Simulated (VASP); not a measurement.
# LiDy3 (Pm-3m) in VASP: convergence with k mesh

Aim: find how far k mesh must go before the results for LiDy3 settle, at PBE. This setting moves, with any that are tied to it; all else stays.

Program: VASP 6.6.1. These are calculated values, not measurements. Logs are shortened: lines on timing, memory, paths and dates and some standing lists are left out, and cuts for length are marked.

## 1. Starting point

It takes space group Pm-3m (No. 221, cubic). The conventional cell has a = 4.880 Å, b = 4.880 Å, c = 4.880 Å, α = 90.00°, β = 90.00°, γ = 90.00°. Dy (site symmetry 4/mmm) has 8 Dy at 3.45 Å and 4 Li at 3.45 Å as nearest neighbours. Around Li (site symmetry m-3m) lie 12 Dy at 3.45 Å.

The cell comes from a database or a generator and needn't be the stable form of this composition.

## 2. With k mesh 2 × 2 × 2

INCAR

```
SYSTEM = LiDy3
PREC = Accurate
ENCUT = 520
EDIFF = 1E-7
ISMEAR = 1
SIGMA = 0.1
LREAL = .FALSE.
LASPH = .TRUE.
NELM = 120
ALGO = Normal
ISIF = 2
LWAVE = .FALSE.
LCHARG = .FALSE.
ISPIN = 2
MAGMOM = 5 5 5 0
LORBIT = 11
LMAXMIX = 6
GGA = PE
```

KPOINTS

```
regular mesh
0
G
  2 2 2
  0 0 0
```

POSCAR

```
LiDy3
1.0
    4.8799300000      0.0000000000      0.0000000000
    0.0000000000      4.8799300000      0.0000000000
    0.0000000000      0.0000000000      4.8799300000
Dy Li
3 1
Direct
    0.5000000000      0.5000000000      0.0000000000
    0.5000000000      0.0000000000      0.5000000000
    0.0000000000      0.5000000000      0.5000000000
    0.0000000000      0.0000000000      0.0000000000
```

Potentials or basis: VASP PAW PBE potentials, release 64 (Dy, Li_sv).

Command:

```
$ cat potpaw_PBE.64/Dy/POTCAR potpaw_PBE.64/Li_sv/POTCAR > POTCAR
$ mpirun -np 1 vasp_std > vasp.out
```

OUTCAR:

```text
SYSTEM = LiDy3
   PREC = Accurate
   ENCUT = 520
   EDIFF = 1E-7
   ISMEAR = 1
   LREAL = .FALSE.
   LASPH = .TRUE.
   NELM = 120
   ISIF = 2
   ISPIN = 2
   LORBIT = 11
   GGA = PE

 Found      4 irreducible k-points:

 Following reciprocal coordinates:
            Coordinates               Weight
  0.000000  0.000000  0.000000      1.000000
  0.500000  0.000000  0.000000      3.000000
  0.500000  0.500000  0.000000      3.000000
  0.500000  0.500000  0.500000      1.000000
   k-points           NKPTS =      4   k-points in BZ     NKDIM =      4   number of bands    NBANDS=     45
   number of dos      NEDOS =    301   number of ions     NIONS =      4
   total plane-waves  NPLWV =  46656
   dimension x,y,z NGX =    36 NGY =   36 NGZ =   36
   dimension x,y,z NGXF=    72 NGYF=   72 NGZF=   72
   ions per type =               3   1
   NGX,Y,Z   is equivalent  to a cutoff of  12.26, 12.26, 12.26 a.u.
   NGXF,Y,Z  is equivalent  to a cutoff of  24.53, 24.53, 24.53 a.u.
 SYSTEM =  LiDy3
   PREC   = accura    normal or accurate (medium, high low for compatibility)
   ISTART =      0    job   : 0-new  1-cont  2-samecut
   ICHARG =      2    charge: 1-file 2-atom 10-const
   ISPIN  =      2    spin polarized calculation?
   LNONCOLLINEAR =      F non collinear calculations
   LSORBIT =      F    spin-orbit coupling
   LASPH  =      T    aspherical Exc in radial PAW
   ENCUT  =  520.0 eV  38.22 Ry    6.18 a.u.   9.07  9.07  9.07*2*pi/ulx,y,z
   NELM   =    120;   NELMIN=  2; NELMDL= -5     # of ELM steps
[... 246 lines left out ...]
  band No.  band energies     occupation
      1     -43.4417      1.00000
      2     -42.6010      1.00000
      3     -42.5066      1.00000
      4     -42.5065      1.00000
      5     -19.3759      1.00000
      6     -19.3759      1.00000
[... 173 lines left out ...]
     42       4.2949     -0.00000
     43       4.7888      0.00000
 [bands above 43 left out]

------------------------ aborting loop because EDIFF is reached ----------------------------------------

  FORCE on cell =-STRESS in cart. coord.  units (eV):
  Direction    XX          YY          ZZ          XY          YZ          ZX
  --------------------------------------------------------------------------------------
  -------------------------------------------------------------------------------------
  Total        1.7259642      1.7259642      1.7259642      0.0000000      0.0000000      0.0000000
  in kB       23.7958698     23.7958698     23.7958698      0.0000000      0.0000000      0.0000000
  external PRESSURE =      23.7958698 kB  Pullay stress =       0.0000000 kB

 VOLUME and BASIS-vectors are now :
 -----------------------------------------------------------------------------
  energy-cutoff  :      520.00
  volume of cell :      116.21
      direct lattice vectors                 reciprocal lattice vectors
     4.879930000  0.000000000  0.000000000     0.204920972  0.000000000  0.000000000
     0.000000000  4.879930000  0.000000000     0.000000000  0.204920972  0.000000000
     0.000000000  0.000000000  4.879930000     0.000000000  0.000000000  0.204920972

 POSITION                                       TOTAL-FORCE (eV/Angst)
 -----------------------------------------------------------------------------------
      2.43996      2.43996      0.00000         0.000000      0.000000      0.000000
      2.43996      0.00000      2.43996         0.000000      0.000000      0.000000
      0.00000      2.43996      2.43996         0.000000      0.000000      0.000000
      0.00000      0.00000      0.00000         0.000000      0.000000      0.000000
 -----------------------------------------------------------------------------------
    total drift:                                0.000000      0.000000      0.000000

  FREE ENERGIE OF THE ION-ELECTRON SYSTEM (eV)
  ---------------------------------------------------
  free  energy   TOTEN  =       -25.5048112501 eV

  energy  without entropy=      -25.5005399324  energy(sigma->0) =      -25.50338748

 total charge

# of ion       s       p       d       f       tot
--------------------------------------------------
    1        2.173   5.815   0.471   9.340  17.798
    2        2.173   5.815   0.471   9.340  17.798
    3        2.173   5.815   0.471   9.340  17.798
    4        2.044   0.046   0.000   0.000   2.089
--------------------------------------------------
tot          8.561  17.491   1.412  28.019  55.484

 magnetization (x)

# of ion       s       p       d       f       tot
--------------------------------------------------
    1        0.011  -0.064   0.070   4.486   4.503
    2        0.011  -0.064   0.070   4.486   4.503
    3        0.011  -0.064   0.070   4.486   4.503
    4       -0.002   0.001   0.000   0.000  -0.001
--------------------------------------------------
tot          0.031  -0.192   0.211  13.459  13.509
```

OSZICAR:

```text
N       E                     dE             d eps       ncg     rms          rms(c)
DAV:   1     0.613340565438E+03    0.61334E+03   -0.17626E+04   973   0.701E+03
DAV:   2     0.167725018240E+03   -0.44562E+03   -0.37815E+03  1149   0.800E+02
[... 37 lines left out ...]
DAV:  40    -0.255048076619E+02   -0.72158E-05   -0.40281E-06  1187   0.842E-02    0.366E-01
DAV:  41    -0.255048104177E+02   -0.27558E-05   -0.94557E-06  1201   0.874E-02    0.308E-01
DAV:  42    -0.255048099347E+02    0.48298E-06   -0.12394E-05  1254   0.965E-02    0.191E-01
DAV:  43    -0.255048106512E+02   -0.71645E-06   -0.64130E-06  1350   0.204E-02    0.177E-01
DAV:  44    -0.255048112215E+02   -0.57033E-06   -0.78204E-07   924   0.241E-02    0.174E-01
DAV:  45    -0.255048112501E+02   -0.28598E-07   -0.16212E-07   655   0.762E-03
   1 F= -.25504811E+02 E0= -.25503387E+02  d E =-.427132E-02  mag=    13.8417
```

stdout:

```text
POSCAR found type information on POSCAR DyLi
 POSCAR found :  2 types and       4 ions
 scaLAPACK will be used
 LDA part: xc-table for (Slater+PW92), standard interpolation
 POSCAR, INCAR and KPOINTS ok, starting setup
 FFT: planning ... GRIDC
 FFT: planning ... GRID_SOFT
 FFT: planning ... GRID
 WAVECAR not read
 entering main loop
```

Wall time 3.2 min (1 thread of Intel Xeon Platinum 8488C (Sapphire Rapids), shared host); peak memory 0.26 GiB.

What came out:

| Property | Result |
| --- | --- |
| Free energy | -25.5048 eV |
| Band gap on the k mesh | none (metal or under the smearing width) |
| Net moment | 13.84 μB per cell |
| Site moments | Dy +4.50; Li -0.00 μB |
| Valence electrons inside the program's atomic spheres | Dy 17.80; Li 2.09 |

## 3. With k mesh 3 × 3 × 3

INCAR is that of step 2.

KPOINTS

```
regular mesh
0
G
  3 3 3
  0 0 0
```

POSCAR is that of step 2.

Potentials or basis: VASP PAW PBE potentials, release 64 (Dy, Li_sv).

Command:

```
$ cat potpaw_PBE.64/Dy/POTCAR potpaw_PBE.64/Li_sv/POTCAR > POTCAR
$ mpirun -np 1 vasp_std > vasp.out
```

It took 4.7 min on 1 thread of Intel Xeon Platinum 8488C (Sapphire Rapids), shared host; peak memory 0.27 GiB.

Results:

```yaml
Free_energy: -25.0788 eV
Band_gap_on_the_k_mesh: none (metal or under the smearing width)
Net_moment: 12.89 μB per cell
Site_moments: Dy +4.38; Li -0.01 μB
Valence_electrons_inside_the_program's_atomic_spheres: Dy 17.80; Li 2.09
```

## 4. With k mesh 4 × 4 × 4

INCAR is that of step 3.

KPOINTS

```
regular mesh
0
G
  4 4 4
  0 0 0
```

POSCAR is that of step 3.

Command:

```
$ cat potpaw_PBE.64/Dy/POTCAR potpaw_PBE.64/Li_sv/POTCAR > POTCAR
$ mpirun -np 1 vasp_std > vasp.out
```

It took 6.1 min on 1 thread of Intel Xeon Platinum 8488C (Sapphire Rapids), shared host; peak memory 0.29 GiB.

What came out:

* Free energy: -25.1204 eV
* Band gap on the k mesh: none (metal or under the smearing width)
* Net moment: 14.55 μB per cell
* Site moments: Dy +4.61; Li -0.00 μB
* Valence electrons inside the program's atomic spheres: Dy 17.79; Li 2.09

## 5. With k mesh 5 × 5 × 5

INCAR is that of step 4.

KPOINTS

```
regular mesh
0
G
  5 5 5
  0 0 0
```

POSCAR is that of step 4.

Command:

```
$ cat potpaw_PBE.64/Dy/POTCAR potpaw_PBE.64/Li_sv/POTCAR > POTCAR
$ mpirun -np 1 vasp_std > vasp.out
```

Wall time 6.4 min (1 thread of Intel Xeon Platinum 8488C (Sapphire Rapids), shared host); peak memory 0.3 GiB.

What came out:

```
Free energy                                           : -25.1367 eV
Band gap on the k mesh                                : none (metal or under the smearing width)
Net moment                                            : 13.88 μB per cell
Site moments                                          : Dy +4.52; Li -0.00 μB
Valence electrons inside the program's atomic spheres : Dy 17.80; Li 2.09
```

## 6. With k mesh 6 × 6 × 6

INCAR is that of step 5.

KPOINTS

```
regular mesh
0
G
  6 6 6
  0 0 0
```

POSCAR is that of step 5.

Potentials or basis: VASP PAW PBE potentials, release 64 (Dy, Li_sv).

Command:

```
$ cat potpaw_PBE.64/Dy/POTCAR potpaw_PBE.64/Li_sv/POTCAR > POTCAR
$ mpirun -np 1 vasp_std > vasp.out
```

Wall time 9.7 min (1 thread of Intel Xeon Platinum 8488C (Sapphire Rapids), shared host); peak memory 0.37 GiB.

Results:

| Property | Result |
| --- | --- |
| Free energy | -25.1341 eV |
| Band gap on the k mesh | none (metal or under the smearing width) |
| Net moment | 14.11 μB per cell |
| Site moments | Dy +4.54; Li +0.00 μB |
| Valence electrons inside the program's atomic spheres | Dy 17.79; Li 2.09 |

## 7. With k mesh 8 × 8 × 8

INCAR is that of step 6.

KPOINTS

```
regular mesh
0
G
  8 8 8
  0 0 0
```

POSCAR is that of step 6.

Command:

```
$ cat potpaw_PBE.64/Dy/POTCAR potpaw_PBE.64/Li_sv/POTCAR > POTCAR
$ mpirun -np 1 vasp_std > vasp.out
```

Wall time 16 min (1 thread of Intel Xeon Platinum 8488C (Sapphire Rapids), shared host); peak memory 0.43 GiB.

Results:

```yaml
Free_energy: -25.1369 eV
Band_gap_on_the_k_mesh: none (metal or under the smearing width)
Net_moment: 13.87 μB per cell
Site_moments: Dy +4.51; Li -0.00 μB
Valence_electrons_inside_the_program's_atomic_spheres: Dy 17.80; Li 2.09
```

## 8. With k mesh 9 × 9 × 9

INCAR is that of step 7.

KPOINTS

```
regular mesh
0
G
  9 9 9
  0 0 0
```

POSCAR is that of step 7.

Command:

```
$ cat potpaw_PBE.64/Dy/POTCAR potpaw_PBE.64/Li_sv/POTCAR > POTCAR
$ mpirun -np 1 vasp_std > vasp.out
```

Run time: 25 min. Hardware: 1 thread of Intel Xeon Platinum 8488C (Sapphire Rapids), shared host; peak memory 0.45 GiB.

It converged, with:

```yaml
Free_energy: -25.1345 eV
Band_gap_on_the_k_mesh: none (metal or under the smearing width)
Net_moment: 13.89 μB per cell
Site_moments: Dy +4.51; Li -0.00 μB
Valence_electrons_inside_the_program's_atomic_spheres: Dy 17.80; Li 2.09
```

## 9. The series at a glance

```tsv
k mesh	energy less the tightest run, at zero smearing (meV/atom)	largest site moment (μB)	SCF cycles	CPU time (s)	peak memory (GiB)
2 × 2 × 2	-93.20	4.50	45	190	0.26
3 × 3 × 3	13.91	4.38	69	280	0.27
4 × 4 × 4	2.81	4.61	44	360	0.29
5 × 5 × 5	-0.33	4.52	56	380	0.3
6 × 6 × 6	-0.18	4.54	47	580	0.37
8 × 8 × 8	-0.49	4.51	43	940	0.43
9 × 9 × 9	0.00	4.51	47	1500	0.45
```

Against the tightest run, the energy stays within 1 meV/atom from 5 × 5 × 5 on; the largest site moment stays within 0.02 μB from 8 × 8 × 8 on. Meshes of other sizes hit other points, so gaps and Fermi surfaces needn't settle smoothly. The tightest run that finished is the yardstick and may itself not be fully converged.

Caveats: the cutoff is under 1.25 times the usual one of these potentials, so pressure, stress and relaxed cells hold a basis-set (Pulay) error; the magnetic or orbital state may not be the lowest; spin-orbit coupling is left out, which moves the levels of the heavy elements; without U or exact exchange the f levels are misplaced, which can close gaps and shift moments and volumes.
